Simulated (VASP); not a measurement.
# LaAs2Ru2 (I4/mmm) in VASP: single point with r2SCAN

Aim: the single point of LaAs2Ru2 with r2SCAN.

All numbers are computed with VASP 6.6.1; they aren't measurements. Logs are shortened: lines on timing, memory, paths and dates and some standing lists are left out, and cuts for length are marked.

## Step 1: The cell of the first run

Symmetry: I4/mmm, No. 139, tetragonal system. The conventional cell has a = 4.170 Å, b = 4.170 Å, c = 10.999 Å, α = 90.00°, β = 90.00°, γ = 90.00°. Within 4.4 Å of La (site symmetry 4/mmm) lie 10 As at 3.32 to 3.98 Å and 8 Ru at 3.45 Å and 4 La at 4.17 Å. As (site symmetry 4mm) has 4 Ru at 2.42 Å and 1 As at 3.04 Å and 4 La at 3.32 Å within 3.4 Å. Within 3.2 Å of Ru (site symmetry -4m2) lie 4 As at 2.42 Å and 4 Ru at 2.95 Å.

## Step 2: Single point, r2SCAN

Input file POSCAR:

```
LaAs2Ru2
1.0
   -2.0851678164      2.0851678164      5.4997409462
    2.0851678164     -2.0851678164      5.4997409462
    2.0851678164      2.0851678164     -5.4997409462
La As Ru
1 2 2
Direct
    0.0000000000      0.0000000000      0.0000000000
    0.3616964799      0.3616964799      0.0000000000
    0.6383035201      0.6383035201      0.0000000000
    0.7500000000      0.2500000000      0.5000000000
    0.2500000000      0.7500000000      0.5000000000
```

Input file INCAR.step1:

```
ALGO = Normal
EDIFF = 1E-4
ENCUT = 520
GGA = PE
ISMEAR = -1
LASPH = T
LCHARG = F
LREAL = F
LWAVE = T
NBANDS = 32
NELM = 100
PREC = Accurate
SIGMA = 0.05
```

Input file INCAR.step2:

```
ALGO = Normal
EDIFF = 1E-7
ENCUT = 520
ISIF = 2
ISMEAR = -1
ISTART = 1
LASPH = T
LCHARG = T
LELF = T
LMIXTAU = T
LREAL = F
LVHAR = T
LWAVE = F
METAGGA = R2SCAN
NBANDS = 32
NELM = 100
PREC = Accurate
SIGMA = 0.05
```

Input file KPOINTS:

```
k-points
0
Gamma
  8 8 8
```

Potentials or basis: VASP PAW PBE potentials, release 64 (La, As, Ru_pv).

Launch:

```
$ cat potpaw_PBE.64/La/POTCAR potpaw_PBE.64/As/POTCAR potpaw_PBE.64/Ru_pv/POTCAR > POTCAR
$ cp INCAR.step1 INCAR
$ mpirun -np 1 vasp_std > vasp.out
$ cp INCAR.step2 INCAR
$ mpirun -np 1 vasp_std > vasp.out
```

OUTCAR:

```text
EDIFF = 1E-7
   ENCUT = 520
   ISIF = 2
   ISMEAR = -1
   ISTART = 1
   LASPH = T
   LREAL = F
   METAGGA = R2SCAN
   NELM = 100
   PREC = Accurate

 ion  position               nearest neighbor table
   1  0.000  0.000  0.000-   4 3.45   5 3.45   4 3.45   5 3.45   4 3.45   5 3.45   4 3.45   5 3.45

   2  0.362  0.362  0.000-   4 2.42   5 2.42   5 2.42   4 2.42
   3  0.638  0.638  0.000-   5 2.42   4 2.42   4 2.42   5 2.42
   4  0.750  0.250  0.500-   2 2.42   3 2.42   2 2.42   3 2.42   5 2.95   5 2.95   5 2.95   5 2.95
                             1 3.45   1 3.45   1 3.45   1 3.45
   5  0.250  0.750  0.500-   2 2.42   3 2.42   2 2.42   3 2.42   4 2.95   4 2.95   4 2.95   4 2.95
                             1 3.45   1 3.45   1 3.45   1 3.45

  LATTYP: Found a body centered tetragonal cell.
 ALAT       =     4.1703356328
 C/A-ratio  =     2.6375531518

  Lattice vectors:

 A1 = (  -2.0851678164,   2.0851678164,   5.4997409462)
 A2 = (   2.0851678164,  -2.0851678164,   5.4997409462)
 A3 = (   2.0851678164,   2.0851678164,  -5.4997409462)

Analysis of symmetry for initial positions (statically):
=====================================================================
 Subroutine PRICEL returns:
 Original cell was already a primitive cell.

 Routine SETGRP: Setting up the symmetry group for a
 body centered tetragonal supercell.

 Subroutine GETGRP returns: Found 16 space group operations
 (whereof 16 operations were pure point group operations)
 out of a pool of 16 trial point group operations.

The static configuration has the point symmetry D_4h.

Analysis of symmetry for dynamics (positions and initial velocities):
=====================================================================
 Subroutine PRICEL returns:
 Original cell was already a primitive cell.

 Routine SETGRP: Setting up the symmetry group for a
 body centered tetragonal supercell.

 Subroutine GETGRP returns: Found 16 space group operations
 (whereof 16 operations were pure point group operations)
 out of a pool of 16 trial point group operations.

The dynamic configuration has the point symmetry D_4h.

 Subroutine INISYM returns: Found 16 space group operations
 (whereof 16 operations are pure point group operations),
 and found     1 'primitive' translations

----------------------------------------------------------------------------------------

                                     Primitive cell

  volume of cell :      95.6498

  direct lattice vectors                    reciprocal lattice vectors
    -2.085167816  2.085167816  5.499740946     0.000000000  0.239788853  0.090913373
     2.085167816 -2.085167816  5.499740946     0.239788853  0.000000000  0.090913373
     2.085167816  2.085167816 -5.499740946     0.239788853  0.239788853  0.000000000

  length of vectors
     6.240432687  6.240432687  6.240432687     0.256444800  0.256444800  0.339112649

  position of ions in fractional coordinates (direct lattice)
     0.000000000  0.000000000  0.000000000
     0.361696480  0.361696480  0.000000000
     0.638303520  0.638303520  0.000000000
     0.750000000  0.250000000  0.500000000
     0.250000000  0.750000000  0.500000000

  ion indices of the primitive-cell ions
   primitive index   ion index
                 1           1
                 2           2
                 3           3
                 4           4
                 5           5

----------------------------------------------------------------------------------------

 KPOINTS: k-points

Automatic generation of k-mesh.
 Grid dimensions read from file:
 generate k-points for:    8    8    8

 Generating k-lattice:

  Cartesian coordinates                     Fractional coordinates (reciprocal lattice)
     0.000000000  0.029973607  0.011364172     0.125000000  0.000000000  0.000000000
     0.029973607  0.000000000  0.011364172     0.000000000  0.125000000  0.000000000
     0.029973607  0.029973607  0.000000000     0.000000000  0.000000000  0.125000000

  Length of vectors
     0.032055600  0.032055600  0.042389081

  Shift w.r.t. Gamma in fractional coordinates (k-lattice)
     0.000000000  0.000000000  0.000000000

 Subroutine IBZKPT returns following result:
 ===========================================

 Found     59 irreducible k-points:

 Following reciprocal coordinates:
            Coordinates               Weight
  0.000000  0.000000  0.000000      1.000000
  0.125000  0.000000  0.000000      8.000000
  0.250000  0.000000  0.000000      8.000000
  0.375000 -0.000000  0.000000      8.000000
  0.500000  0.000000  0.000000      4.000000
  0.125000  0.125000  0.000000      8.000000
[... 16 lines left out ...]
  0.250000  0.125000  0.125000     16.000000
  0.375000  0.125000  0.125000      8.000000
 [... further k-points ...]
   k-points           NKPTS =     59   k-points in BZ     NKDIM =     59   number of bands    NBANDS=     32
   number of dos      NEDOS =    301   number of ions     NIONS =      5
   total plane-waves  NPLWV = 110592
   dimension x,y,z NGX =    48 NGY =   48 NGZ =   48
   dimension x,y,z NGXF=    96 NGYF=   96 NGZF=   96
   ions per type =               1   2   2
   NGX,Y,Z   is equivalent  to a cutoff of  12.79, 12.79, 12.79 a.u.
   NGXF,Y,Z  is equivalent  to a cutoff of  25.57, 25.57, 25.57 a.u.
 SYSTEM =  unknown system
   PREC   = accura    normal or accurate (medium, high low for compatibility)
   ISTART =      1    job   : 0-new  1-cont  2-samecut
   ICHARG =      0    charge: 1-file 2-atom 10-const
   ISPIN  =      1    spin polarized calculation?
   LNONCOLLINEAR =      F non collinear calculations
   LSORBIT =      F    spin-orbit coupling
   LASPH  =      T    aspherical Exc in radial PAW
   ENCUT  =  520.0 eV  38.22 Ry    6.18 a.u.  11.60 11.60 11.60*2*pi/ulx,y,z
   NELM   =    100;   NELMIN=  2; NELMDL=  0     # of ELM steps
   EDIFF  = 0.1E-06   stopping-criterion for ELM
   LREAL  =      F    real-space projection
   EDIFFG = 0.1E-05   stopping-criterion for IOM
   NSW    =      0    number of steps for IOM
   IBRION =     -1    ionic relax: 0-MD 1-quasi-New 2-CG
   NFREE  =      0    steps in history (QN), initial steepest desc. (CG)
   ISIF   =      2    stress and relaxation
   ISYM   =      2    0-nonsym 1-usesym 2-fastsym
   POTIM  = 0.5000    time-step for ionic-motion
   TEBEG  =    0.0;   TEEND  =   0.0 temperature during run
   PSTRESS=    0.0 pullay stress
   NELECT =      49.0000    total number of electrons
   NUPDOWN=      -1.0000    fix difference up-down
   EMIN   =  10.00;   EMAX   =-10.00  energy-range for DOS
   EFERMI =   0.00;   METHOD = LEGACY
   ISMEAR =    -1;   SIGMA  =   0.05  broadening in eV -4-tet -1-fermi 0-gaus
   EFERMI_NEDOS =   21; number of points for ismear=-14 and -15
   IALGO  =     38    algorithm
   IMIX   =      4    mixing-type and parameters
     AMIX     =   0.40;   BMIX     =  1.00
     AMIX_MAG =   1.60;   BMIX_MAG =  1.00
  volume/ion in A,a.u.               =      19.13       129.10
  Fermi-wavevector in a.u.,A,eV,Ry     =   1.309922  2.475394 23.346178  1.715896
  Thomas-Fermi vector in A             =   2.440488
   LORBIT       =      0    0 simple, 1 ext, 2 COOP (PROOUT), +10 PAW based schemes
   METAGGA = R2SCAN    functional components
   LHFCALC =     F    Hartree Fock is set to
   AEXX    =    0.0000 exact exchange contribution
   IVDW    =     0    specifies the selected vdW correction
   LEPSILON=     F    determine dielectric tensor
   LRPA    =     F    only Hartree local field effects (RPA)
 non-spin polarized calculation
  energy-cutoff  :      520.00
  volume of cell :       95.65
 maximum number of plane-waves:      2591
 NGX is ok and might be reduce to    48
   NGX = 23   NGY = 23   NGZ = 23

 number of electron      49.0000004 magnetization

 Free energy of the ion-electron system (eV)
  ---------------------------------------------------
  ext. energy  EPLUGINS =         0.00000000
  ---------------------------------------------------
  free energy    TOTEN  =      -114.36877003 eV

  energy without entropy =     -114.34551500  energy(sigma->0) =     -114.35714252

 E-fermi :   9.4960     XC(G=0): -12.2276

 val. band max:        9.4792200796   @ k =  -0.3750   0.1250  -0.0000
 cond. band min:       9.5204594072   @ k =  -0.3750  -0.3750   0.2500
 fundamental gap:      0.0412393276
 Fermi energy:         9.4960063192

 k-point     1 :       0.0000    0.0000    0.0000
  band No.  band energies     occupation
      1     -34.5850      2.00000
      2     -34.5850      2.00000
      3     -34.3550      2.00000
      4     -34.3550      2.00000
      5     -34.3298      2.00000
      6     -34.2669      2.00000
[... 24 lines left out ...]
     31      11.7791      0.00000
     32      11.8868      0.00000

 k-point     2 :       0.1250    0.0000    0.0000
  band No.  band energies     occupation
      1     -34.5777      2.00000
      2     -34.5764      2.00000
      3     -34.3652      2.00000
      4     -34.3639      2.00000
      5     -34.3273      2.00000
      6     -34.2692      2.00000
[... 24 lines left out ...]
     31      11.7741      0.00000
     32      11.8694      0.00000

 k-point     3 :       0.2500    0.0000    0.0000
  band No.  band energies     occupation
      1     -34.5561      2.00000
      2     -34.5516      2.00000
      3     -34.3936      2.00000
      4     -34.3890      2.00000
      5     -34.3203      2.00000
      6     -34.2759      2.00000
[... 24 lines left out ...]
     31      11.7783      0.00000
     32      11.8466      0.00000

 k-point     4 :       0.3750   -0.0000    0.0000
  band No.  band energies     occupation
      1     -34.5221      2.00000
      2     -34.5146      2.00000
      3     -34.4342      2.00000
      4     -34.4265      2.00000
      5     -34.3100      2.00000
      6     -34.2859      2.00000
[... 654 lines left out ...]
     31      11.7416      0.00000
     32      11.7966      0.00000

 k-point    23 :       0.2500    0.1250    0.1250
  band No.  band energies     occupation
      1     -34.6035      2.00000
      2     -34.5421      2.00000
      3     -34.4103      2.00000
      4     -34.3475      2.00000
      5     -34.3063      2.00000
      6     -34.2892      2.00000
[... 24 lines left out ...]
     31      11.7111      0.00000
     32      11.8019      0.00000

 k-point    24 :       0.3750    0.1250    0.1250
  band No.  band energies     occupation
      1     -34.5813      2.00000
      2     -34.5813      2.00000
      3     -34.3715      2.00000
      4     -34.3715      2.00000
      5     -34.2977      2.00000
      6     -34.2977      2.00000
[... 24 lines left out ...]
     31      11.7355      0.00000
     32      11.7803      0.00000

 [... further k-points ...]
[... 5 lines left out ...]
  --------------------------------------------------------------------------------------
  -------------------------------------------------------------------------------------
  Total        0.1149113      0.1149113      0.0318596      0.0000000     -0.0000000      0.0000000
  in kB        1.9248159      1.9248159      0.5336632      0.0000000     -0.0000000      0.0000000
  external PRESSURE =       1.4610984 kB  Pullay stress =       0.0000000 kB

 VOLUME and BASIS-vectors are now :
 -----------------------------------------------------------------------------
  energy-cutoff  :      520.00
  volume of cell :       95.65
      direct lattice vectors                 reciprocal lattice vectors
    -2.085167816  2.085167816  5.499740946     0.000000000  0.239788853  0.090913373
     2.085167816 -2.085167816  5.499740946     0.239788853  0.000000000  0.090913373
     2.085167816  2.085167816 -5.499740946     0.239788853  0.239788853  0.000000000

 POSITION                                       TOTAL-FORCE (eV/Angst)
 -----------------------------------------------------------------------------------
      0.00000      0.00000      0.00000         0.000000      0.000000      0.000000
      0.00000      0.00000      3.97847        -0.000000     -0.000000      0.033921
      0.00000      0.00000      7.02101        -0.000000     -0.000000     -0.033921
      0.00000      2.08517      2.74987         0.000000      0.000000     -0.000000
      2.08517      0.00000      2.74987         0.000000      0.000000      0.000000
 -----------------------------------------------------------------------------------
    total drift:                               -0.000000     -0.000000      0.000000

  FREE ENERGIE OF THE ION-ELECTRON SYSTEM (eV)
  ---------------------------------------------------
  free  energy   TOTEN  =      -114.3687700296 eV

  energy  without entropy=     -114.3455150041  energy(sigma->0) =     -114.35714252
```

It took 15 min on 1 thread of Intel Xeon 6975P-C (Granite Rapids), shared host; peak memory 0.5 GiB.

What came out:

```yaml
Free_energy: -114.3688 eV
Pressure: 0.1 GPa
Largest_force: 0.034 eV/Å
Band_gap_on_the_k_mesh: zero (an odd number of electrons rules out a gap without spin polarisation)
```

Forces on the atoms (eV/Å):
```
La   0.000  0.000  0.000
As   0.000  0.000  0.034
As   0.000  0.000 -0.034
Ru   0.000  0.000  0.000
Ru   0.000  0.000  0.000
```

Stress tensor (GPa, compression positive):
```
0.19 0.00 0.00
0.00 0.19 0.00
0.00 0.00 0.05
```

Caveat: the PAW data sets were made with another functional, which shifts forces and pressure a little; spin-orbit coupling is left out, which moves the levels of the heavy elements.

The gap in the log of VASP goes by the Fermi energy; the results here count the filled bands.